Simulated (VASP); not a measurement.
PdPtAu:

```
CELL_PARAMETERS angstrom
2.84952 0.00000 0.00000
-1.42476 2.46775 0.00000
0.00000 0.00000 6.98638
ATOMIC_POSITIONS crystal
Au 0.33333 0.66667 0.00295
Pt 0.66667 0.33333 0.65909
Pd 0.00000 0.00000 0.33796
```

The cell comes from a database or a generator and needn't be the stable form of this composition.

| Item | Value |
| --- | --- |
| Program | VASP 6.6.1 |
| Task | single point |
| Functional | PBEsol |
| Potentials or basis | VASP PAW PBE potentials, release 64 (Au, Pt, Pd) |
| Cutoff | 520 eV |
| k mesh | 11 × 11 × 4 |
| Occupations | fermi-dirac, width 0.05 eV |
| Spin | no spin polarisation |

On this cell: pressure -10.9 GPa; largest force 0.110 eV/Å; band gap on the k mesh none (metal or under the smearing width).

The same run follows on a disturbed copy (atoms moved at random, drawn with an rms of 0.05 Å):

```
CELL_PARAMETERS angstrom
2.84952 0.00000 0.00000
-1.42476 2.46775 0.00000
0.00000 0.00000 6.98638
ATOMIC_POSITIONS crystal
Au 0.34176 0.68215 0.00325
Pt 0.69410 0.34841 0.66083
Pd 0.00370 0.02021 0.34151
```

Question: What does the disturbed cell give?

Answer: The energy (extrapolated to zero smearing) moves by +2.0 meV/atom; pressure -10.7 GPa; largest force 0.237 eV/Å; band gap on the k mesh none (metal or under the smearing width).

Forces on the atoms (eV/Å):
```
Au   0.021  0.010  0.077
Pt  -0.114  0.019  0.140
Pd   0.093 -0.028 -0.216
```

Stress tensor (GPa, compression positive):
```
-10.94  -0.22  -0.27
 -0.22 -11.05   0.11
 -0.27   0.11 -10.08
```

Caveats: the PAW data sets were made with another functional, which shifts forces and pressure a little.

Of two timed runs behind this (PBEsol single point; inputs of 3 atoms), the shorter needed 28 s of wall time and the longer 2.1 min, on one MPI rank of Intel Xeon 6975P-C (Granite Rapids). Launch command: `mpirun -np 1 vasp_std > vasp.out`. The hosts were shared, so the times are rough.
